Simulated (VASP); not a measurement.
# TiOs: convergence, energy along a vibration (SMASS = -2)

TiOs, atoms displaced along the mode, 2 atoms in the cell. R2SCAN, energy along a line of displacements; PAW potentials Os, Ti_sv (PBE set). VASP 6.6.1.

Wanted: harmonic frequency within 1 %.

Mode: optical mode at Gamma along x.

POSCAR of the starting run:
```
TiOs
1.0
    3.0800000000      0.0000000000      0.0000000000
    0.0000000000      3.0800000000      0.0000000000
    0.0000000000      0.0000000000      3.0800000000
Os Ti
1 1
Direct
   -0.0052218159      0.0000000000      0.0000000000
    0.5207522101      0.5000000000      0.5000000000

    0.0040207982   0.0000000000   0.0000000000
   -0.0159792018   0.0000000000   0.0000000000
```

The series start from k mesh: 6 × 6 × 6; Cutoff (eV): 360; Step along the mode (Å): 0.02; Electronic threshold (eV): 1e-7; Smearing width (eV): 0.15; Precision and projection: Accurate, reciprocal space. Each series keeps the choices made before it, and each single choice may use up half of a tolerance.

## k mesh

| k mesh | Harmonic frequency (THz) | Time (s) |
|---|---|---|
| 3 × 3 × 3 | 3.398 | 42 |
| 4 × 4 × 4 | 7.39 | 76 |
| 5 × 5 × 5 | 6.836 | 96 |
| 6 × 6 × 6 | 6.738 | 108 |
| 8 × 8 × 8 | 6.983 | 183 |
| 10 × 10 × 10 | 7.026 | 333 |
| 12 × 12 × 12 (reference) | 7.021 | 596 |

Chosen: 10 × 10 × 10, the loosest value from which every tighter one stays within half of the tolerance.

## Cutoff (eV)

| Cutoff (eV) | Harmonic frequency (THz) | Time (s) |
|---|---|---|
| 200 | 5.849 | 78 |
| 240 | 6.78 | 114 |
| 280 | 6.897 | 357 |
| 320 | 6.949 | 294 |
| 360 | 7.026 | 333 |
| 420 (reference) | 7.03 | 450 |

Chosen: 360.

## Electronic threshold (eV)

| Electronic threshold (eV) | Harmonic frequency (THz) | Time (s) |
|---|---|---|
| 0.001 | 7.074 | 286 |
| 0.0001 | 7.041 | 290 |
| 1e-5 | 7.033 | 283 |
| 1e-6 | 7.033 | 370 |
| 1e-7 | 7.033 | 566 |
| 1e-8 (reference) | 7.033 | 656 |

Chosen: 0.0001.

Also changed on the way: Step along the mode (Å): 0.04.

## All choices together

| Input | Harmonic frequency (THz) | Time (s) |
|---|---|---|
| defaults on a coarse mesh (naive) | 2.409 | 3.4 |
| chosen settings | 7.041 | 290 |
| reference settings throughout | 7.053 | 627 |

The chosen settings stay within the tolerance of the reference run, but the reference itself isn't shown to be converged in: Smearing width (eV).

## The input

INCAR:
```
SYSTEM = TiOs
METAGGA = R2SCAN
LMIXTAU = .TRUE.
PREC = Accurate
ENCUT = 360
EDIFF = 1E-4
ALGO = Normal
LREAL = .FALSE.
LASPH = .TRUE.
ISMEAR = 1
SIGMA = 0.15
ISYM = 0
LWAVE = .FALSE.
LCHARG = .FALSE.
IBRION = 0
SMASS = -2
POTIM = 1
NSW = 9
NELMIN = 4
KPAR = 2
```

KPOINTS:
```
Automatic mesh
0
Gamma
  10 10 10
  0 0 0
```

POSCAR:
```
TiOs
1.0
    3.0800000000      0.0000000000      0.0000000000
    0.0000000000      3.0800000000      0.0000000000
    0.0000000000      0.0000000000      3.0800000000
Os Ti
1 1
Direct
   -0.0104436318      0.0000000000      0.0000000000
    0.5415044201      0.5000000000      0.5000000000

    0.0080415965   0.0000000000   0.0000000000
   -0.0319584035   0.0000000000   0.0000000000
```

Commands:
```
cat potpaw_PBE.64/Os/POTCAR potpaw_PBE.64/Ti_sv/POTCAR > POTCAR
mpirun -np 2 vasp_std > vasp.out
```

Limits: NELMIN = 4 forces that many electronic steps, so a loose EDIFF looks better here than it is.

The chosen input took VASP 6.6.1 290 s on 2 cores (Intel Xeon 6975P-C (Granite Rapids)), a shared host.

## An input that fails: POTIM multiplies the typed steps tenfold

It runs to its end, but against the unchanged starting input it is off by 605 % in the harmonic frequency.

Changes against the starting input:
```
- POTIM = 1
+ POTIM = 10
```
